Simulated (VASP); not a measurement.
A run of VASP 6.6.1 is set up as follows.

INCAR

```
SYSTEM = GaAs
PREC     = Accurate       ! precision mode
ENCUT    = 520            ! plane-wave cutoff, eV
EDIFF    = 1E-6           ! SCF threshold, eV
ISMEAR   = 0              ! smearing method
SIGMA    = 0.05           ! smearing width, eV
LREAL    = .False.        ! projectors in reciprocal space
LASPH    = .True.         ! aspherical terms in the spheres
NELM     = 100            ! most SCF steps
ALGO     = Fast           ! electronic algorithm
ISIF     = 2              ! what is computed and relaxed
LWAVE    = .False.        ! write WAVECAR
LCHARG   = .False.        ! write CHGCAR
GGA      = PE             ! functional
NBANDS   = 16             ! bands
```

KPOINTS

```
regular mesh
0
Gamma
  12 12 12
  0 0 0
```

The input POSCAR:

```
GaAs
1.0
    0.0004805645      2.8643905680      2.8969841485
    2.9268356845     -0.0097526325      2.9072173455
    2.9300865620      2.8778746425     -0.0130035100
Ga As
1 1
Direct
    0.0248315263      0.0055096662      0.0140562817
    0.7251684737      0.7444903338      0.7359437183
```

Potentials or basis: VASP PAW PBE potentials, release 64 (Ga_d, As).

The run is started by

```bash
$ cat potpaw_PBE.64/Ga_d/POTCAR potpaw_PBE.64/As/POTCAR > POTCAR
$ mpirun -np 1 vasp_std > vasp.out
```

Problem. Predict the pressure.

Solution. -0.1 GPa.

Problem. Estimate the largest force.

Solution. 1.656 eV/Å.

Problem. What does it give for the band gap on the k mesh?

Solution. None (metal or under the smearing width).

Forces in eV/Å, atoms in the order of the input:
```
Ga  -0.097 -1.356 -0.947
As   0.097  1.356  0.947
```

Caveat: forces of over 1 eV/Å show positions far from the minimum, so gaps and moduli don't describe the material at rest.

Cost: the PBE single point behind this (2 atoms in its input) took 4.5 min of wall time on one MPI rank of Intel Xeon 6975P-C (Granite Rapids). The host was shared, so the time is rough.
